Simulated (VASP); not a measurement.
# LiZn3 (Fm-3m) in VASP: single point with PBEsol

Aim: the single point of LiZn3 with PBEsol.

Program: VASP 6.6.1. These are calculated values, not measurements. Logs are shortened: lines on timing, memory, paths and dates and some standing lists are left out, and cuts for length are marked.

### 1 Starting point

Symmetry: Fm-3m, No. 225, cubic system. The conventional cell has a = 6.022 Å, b = 6.022 Å, c = 6.022 Å, α = 90.00°, β = 90.00°, γ = 90.00°. Li (site symmetry m-3m) is surrounded by 8 Zn at 2.61 Å. Zn (site symmetry -43m) is surrounded by 4 Li at 2.61 Å and 4 Zn at 2.61 Å. Zn (site symmetry m-3m) has 8 Zn at 2.61 Å as nearest neighbours.

The cell comes from a database or a generator and needn't be the stable form of this composition.

### 2 Single point, PBEsol

File INCAR:

```
SYSTEM = LiZn3
ALGO     = Normal         ! electronic algorithm
EDIFF    = 1E-6           ! SCF threshold, eV
ENCUT    = 520            ! plane-wave cutoff, eV
GGA      = PS             ! functional
ISIF     = 2              ! what is computed and relaxed
ISMEAR   = -1             ! smearing method
LASPH    = .TRUE.         ! aspherical terms in the spheres
LCHARG   = .FALSE.        ! write CHGCAR
LREAL    = .FALSE.        ! projectors in reciprocal space
LWAVE    = .FALSE.        ! write WAVECAR
NBANDS   = 28             ! bands
NELM     = 60             ! most SCF steps
PREC     = Accurate       ! precision mode
SIGMA    = 0.1            ! smearing width, eV
```

File KPOINTS:

```
k-points
0
G
  7 7 7
  0 0 0
```

File POSCAR:

```
LiZn3
1.0
    0.0000000000      3.0111111900      3.0111111900
    3.0111111900      0.0000000000      3.0111111900
    3.0111111900      3.0111111900      0.0000000000
Li Zn
1 3
Direct
    0.0000000000      0.0000000000      0.0000000000
    0.2500000000      0.2500000000      0.2500000000
    0.7500000000      0.7500000000      0.7500000000
    0.5000000000      0.5000000000      0.5000000000
```

Potentials or basis: VASP PAW PBE potentials, release 64 (Li_sv, Zn).

Run with:

```sh
> cat potpaw_PBE.64/Li_sv/POTCAR potpaw_PBE.64/Zn/POTCAR > POTCAR
> mpirun -np 1 vasp_std > vasp.out
```

OUTCAR:

```text
SYSTEM = LiZn3
   EDIFF = 1E-6
   ENCUT = 520
   GGA = PS
   ISIF = 2
   ISMEAR = -1
   LASPH = .TRUE.
   LREAL = .FALSE.
   NELM = 60
   PREC = Accurate

 ion  position               nearest neighbor table
   1  0.000  0.000  0.000-   2 2.61   3 2.61   3 2.61   3 2.61   3 2.61   2 2.61   2 2.61   2 2.61

   2  0.250  0.250  0.250-   1 2.61   4 2.61   1 2.61   1 2.61   1 2.61   4 2.61   4 2.61   4 2.61
                             3 3.01   3 3.01   3 3.01   3 3.01   3 3.01   3 3.01
   3  0.750  0.750  0.750-   1 2.61   4 2.61   4 2.61   4 2.61   4 2.61   1 2.61   1 2.61   1 2.61
                             2 3.01   2 3.01   2 3.01   2 3.01   2 3.01   2 3.01
   4  0.500  0.500  0.500-   2 2.61   3 2.61   2 2.61   2 2.61   2 2.61   3 2.61   3 2.61   3 2.61

  LATTYP: Found a face centered cubic cell.
 ALAT       =     6.0222223800

  Lattice vectors:

 A1 = (   0.0000000000,   3.0111111900,   3.0111111900)
 A2 = (   3.0111111900,   0.0000000000,   3.0111111900)
 A3 = (   3.0111111900,   3.0111111900,   0.0000000000)

Analysis of symmetry for initial positions (statically):
=====================================================================
 Subroutine PRICEL returns:
 Original cell was already a primitive cell.

 Routine SETGRP: Setting up the symmetry group for a
 face centered cubic supercell.

 Subroutine GETGRP returns: Found 48 space group operations
 (whereof 48 operations were pure point group operations)
 out of a pool of 48 trial point group operations.

The static configuration has the point symmetry O_h .

Analysis of symmetry for dynamics (positions and initial velocities):
=====================================================================
 Subroutine PRICEL returns:
 Original cell was already a primitive cell.

 Routine SETGRP: Setting up the symmetry group for a
 face centered cubic supercell.

 Subroutine GETGRP returns: Found 48 space group operations
 (whereof 48 operations were pure point group operations)
 out of a pool of 48 trial point group operations.

The dynamic configuration has the point symmetry O_h .

 Subroutine INISYM returns: Found 48 space group operations
 (whereof 48 operations are pure point group operations),
 and found     1 'primitive' translations

----------------------------------------------------------------------------------------

                                     Primitive cell

  volume of cell :      54.6022

  direct lattice vectors                    reciprocal lattice vectors
     0.000000000  3.011111190  3.011111190    -0.166051656  0.166051656  0.166051656
     3.011111190  0.000000000  3.011111190     0.166051656 -0.166051656  0.166051656
     3.011111190  3.011111190  0.000000000     0.166051656  0.166051656 -0.166051656

  length of vectors
     4.258354283  4.258354283  4.258354283     0.287609905  0.287609905  0.287609905

  position of ions in fractional coordinates (direct lattice)
     0.000000000  0.000000000  0.000000000
     0.250000000  0.250000000  0.250000000
     0.750000000  0.750000000  0.750000000
     0.500000000  0.500000000  0.500000000

  ion indices of the primitive-cell ions
   primitive index   ion index
                 1           1
                 2           2
                 3           3
                 4           4

----------------------------------------------------------------------------------------

 KPOINTS: k-points

Automatic generation of k-mesh.
 Grid dimensions read from file:
 generate k-points for:    7    7    7

 Generating k-lattice:

  Cartesian coordinates                     Fractional coordinates (reciprocal lattice)
    -0.023721665  0.023721665  0.023721665     0.142857143  0.000000000  0.000000000
     0.023721665 -0.023721665  0.023721665     0.000000000  0.142857143  0.000000000
     0.023721665  0.023721665 -0.023721665     0.000000000  0.000000000  0.142857143

  Length of vectors
     0.041087129  0.041087129  0.041087129

  Shift w.r.t. Gamma in fractional coordinates (k-lattice)
     0.000000000  0.000000000  0.000000000

 Subroutine IBZKPT returns following result:
 ===========================================

 Found     20 irreducible k-points:

 Following reciprocal coordinates:
            Coordinates               Weight
  0.000000  0.000000  0.000000      1.000000
  0.142857  0.000000  0.000000      8.000000
  0.285714  0.000000  0.000000      8.000000
  0.428571  0.000000  0.000000      8.000000
  0.142857  0.142857  0.000000      6.000000
  0.285714  0.142857  0.000000     24.000000
[... 12 lines left out ...]
 -0.428571  0.428571  0.142857     24.000000
 -0.285714  0.428571  0.142857     24.000000
   k-points           NKPTS =     20   k-points in BZ     NKDIM =     20   number of bands    NBANDS=     28
   number of dos      NEDOS =    301   number of ions     NIONS =      4
   total plane-waves  NPLWV =  32768
   dimension x,y,z NGX =    32 NGY =   32 NGZ =   32
   dimension x,y,z NGXF=    64 NGYF=   64 NGZF=   64
   ions per type =               1   3
   NGX,Y,Z   is equivalent  to a cutoff of  12.49, 12.49, 12.49 a.u.
   NGXF,Y,Z  is equivalent  to a cutoff of  24.99, 24.99, 24.99 a.u.
 SYSTEM =  LiZn3
   PREC   = accura    normal or accurate (medium, high low for compatibility)
   ISTART =      0    job   : 0-new  1-cont  2-samecut
   ICHARG =      2    charge: 1-file 2-atom 10-const
   ISPIN  =      1    spin polarized calculation?
   LNONCOLLINEAR =      F non collinear calculations
   LSORBIT =      F    spin-orbit coupling
   LASPH  =      T    aspherical Exc in radial PAW
   ENCUT  =  520.0 eV  38.22 Ry    6.18 a.u.   7.92  7.92  7.92*2*pi/ulx,y,z
   NELM   =     60;   NELMIN=  2; NELMDL= -5     # of ELM steps
   EDIFF  = 0.1E-05   stopping-criterion for ELM
   LREAL  =      F    real-space projection
   EDIFFG = 0.1E-04   stopping-criterion for IOM
   NSW    =      0    number of steps for IOM
   IBRION =     -1    ionic relax: 0-MD 1-quasi-New 2-CG
   NFREE  =      0    steps in history (QN), initial steepest desc. (CG)
   ISIF   =      2    stress and relaxation
   ISYM   =      2    0-nonsym 1-usesym 2-fastsym
   POTIM  = 0.5000    time-step for ionic-motion
   TEBEG  =    0.0;   TEEND  =   0.0 temperature during run
   PSTRESS=    0.0 pullay stress
   NELECT =      39.0000    total number of electrons
   NUPDOWN=      -1.0000    fix difference up-down
   EMIN   =  10.00;   EMAX   =-10.00  energy-range for DOS
   EFERMI =   0.00;   METHOD = LEGACY
   ISMEAR =    -1;   SIGMA  =   0.10  broadening in eV -4-tet -1-fermi 0-gaus
   EFERMI_NEDOS =   21; number of points for ismear=-14 and -15
   IALGO  =     38    algorithm
   IMIX   =      4    mixing-type and parameters
     AMIX     =   0.40;   BMIX     =  1.00
     AMIX_MAG =   1.60;   BMIX_MAG =  1.00
  volume/ion in A,a.u.               =      13.65        92.12
  Fermi-wavevector in a.u.,A,eV,Ry     =   1.463388  2.765403 29.136948  2.141505
  Thomas-Fermi vector in A             =   2.579489
   LORBIT       =      0    0 simple, 1 ext, 2 COOP (PROOUT), +10 PAW based schemes
   GGA     = PS    functional components
   LHFCALC =     F    Hartree Fock is set to
   AEXX    =    0.0000 exact exchange contribution
   IVDW    =     0    specifies the selected vdW correction
   LEPSILON=     F    determine dielectric tensor
   LRPA    =     F    only Hartree local field effects (RPA)
 non-spin polarized calculation
  energy-cutoff  :      520.00
  volume of cell :       54.60
 maximum number of plane-waves:      1483
   NGX = 15   NGY = 15   NGZ = 15

 number of electron      39.0000009 magnetization

 Free energy of the ion-electron system (eV)
  ---------------------------------------------------
  ext. energy  EPLUGINS =         0.00000000
  ---------------------------------------------------
  free energy    TOTEN  =        -7.37058506 eV

  energy without entropy =       -7.33443391  energy(sigma->0) =       -7.35250948

 E-fermi :   2.9719     XC(G=0): -11.2943

 val. band max:        2.9006116029   @ k =  -0.2857   0.2857   0.0000
 cond. band min:       2.9778154900   @ k =   0.2857   0.2857   0.0000
 fundamental gap:      0.0772038871
 Fermi energy:         2.9718829852

 k-point     1 :       0.0000    0.0000    0.0000
  band No.  band energies     occupation
      1     -42.3605      2.00000
      2      -6.6567      2.00000
      3      -5.0615      2.00000
      4      -5.0615      2.00000
      5      -4.7744      2.00000
      6      -4.7744      2.00000
[... 20 lines left out ...]
     27       8.4919      0.00000
     28       8.8521      0.00000

 k-point     2 :       0.1429    0.0000    0.0000
  band No.  band energies     occupation
      1     -42.3603      2.00000
      2      -6.4281      2.00000
      3      -5.0286      2.00000
      4      -5.0286      2.00000
      5      -4.8745      2.00000
      6      -4.8248      2.00000
[... 20 lines left out ...]
     27       9.2417      0.00000
     28      10.6209      0.00000

 k-point     3 :       0.2857    0.0000    0.0000
  band No.  band energies     occupation
      1     -42.3602      2.00000
      2      -5.8034      2.00000
      3      -4.9356      2.00000
      4      -4.9356      2.00000
      5      -4.9055      2.00000
      6      -4.8678      2.00000
[... 20 lines left out ...]
     27      11.1432      0.00000
     28      14.2871      0.00000

 k-point     4 :       0.4286    0.0000    0.0000
  band No.  band energies     occupation
      1     -42.3601      2.00000
      2      -5.1793      2.00000
      3      -4.8936      2.00000
      4      -4.8936      2.00000
      5      -4.8787      2.00000
      6      -4.8248      2.00000
[... 454 lines left out ...]
     27      13.1460      0.00000
     28      15.4973      0.00000

 k-point    19 :      -0.4286    0.4286    0.1429
  band No.  band energies     occupation
      1     -42.3600      2.00000
      2      -5.0721      2.00000
      3      -5.0643      2.00000
      4      -4.9940      2.00000
      5      -4.8681      2.00000
      6      -4.7126      2.00000
[... 20 lines left out ...]
     27      14.1263      0.00000
     28      14.9991      0.00000

 k-point    20 :      -0.2857    0.4286    0.1429
  band No.  band energies     occupation
      1     -42.3600      2.00000
      2      -5.0842      2.00000
      3      -5.0238      2.00000
      4      -4.9358      2.00000
      5      -4.8628      2.00000
      6      -4.8266      2.00000
[... 20 lines left out ...]
     27      13.4517      0.00000
     28      15.7551      0.00000

------------------------ aborting loop because EDIFF is reached ----------------------------------------

  FORCE on cell =-STRESS in cart. coord.  units (eV):
  Direction    XX          YY          ZZ          XY          YZ          ZX
  --------------------------------------------------------------------------------------
  -------------------------------------------------------------------------------------
  Total       -0.1412139     -0.1412139     -0.1412139     -0.0000000      0.0000000     -0.0000000
  in kB       -4.1435998     -4.1435998     -4.1435998     -0.0000000      0.0000000     -0.0000000
  external PRESSURE =      -4.1435998 kB  Pullay stress =       0.0000000 kB

 VOLUME and BASIS-vectors are now :
 -----------------------------------------------------------------------------
  energy-cutoff  :      520.00
  volume of cell :       54.60
      direct lattice vectors                 reciprocal lattice vectors
     0.000000000  3.011111190  3.011111190    -0.166051656  0.166051656  0.166051656
     3.011111190  0.000000000  3.011111190     0.166051656 -0.166051656  0.166051656
     3.011111190  3.011111190  0.000000000     0.166051656  0.166051656 -0.166051656

 POSITION                                       TOTAL-FORCE (eV/Angst)
 -----------------------------------------------------------------------------------
      0.00000      0.00000      0.00000         0.000000     -0.000000      0.000000
      1.50556      1.50556      1.50556        -0.000000     -0.000000     -0.000000
      4.51667      4.51667      4.51667         0.000000      0.000000      0.000000
      3.01111      3.01111      3.01111         0.000000     -0.000000      0.000000
 -----------------------------------------------------------------------------------
    total drift:                               -0.000000     -0.000000      0.000000

  FREE ENERGIE OF THE ION-ELECTRON SYSTEM (eV)
  ---------------------------------------------------
  free  energy   TOTEN  =        -7.3705850579 eV

  energy  without entropy=       -7.3344339095  energy(sigma->0) =       -7.35250948
```

It took 16 s on 1 thread of Intel Xeon Platinum 8559C (Emerald Rapids), shared host; peak memory 0.17 GiB.

Results:

```yaml
Free_energy: -7.3706 eV
Band_gap_on_the_k_mesh: none (metal or under the smearing width)
```

Caveat: the cutoff is under 1.25 times the usual one of these potentials, so pressure, stress and relaxed cells hold a basis-set (Pulay) error; the PAW data sets were made with another functional, which shifts forces and pressure a little.
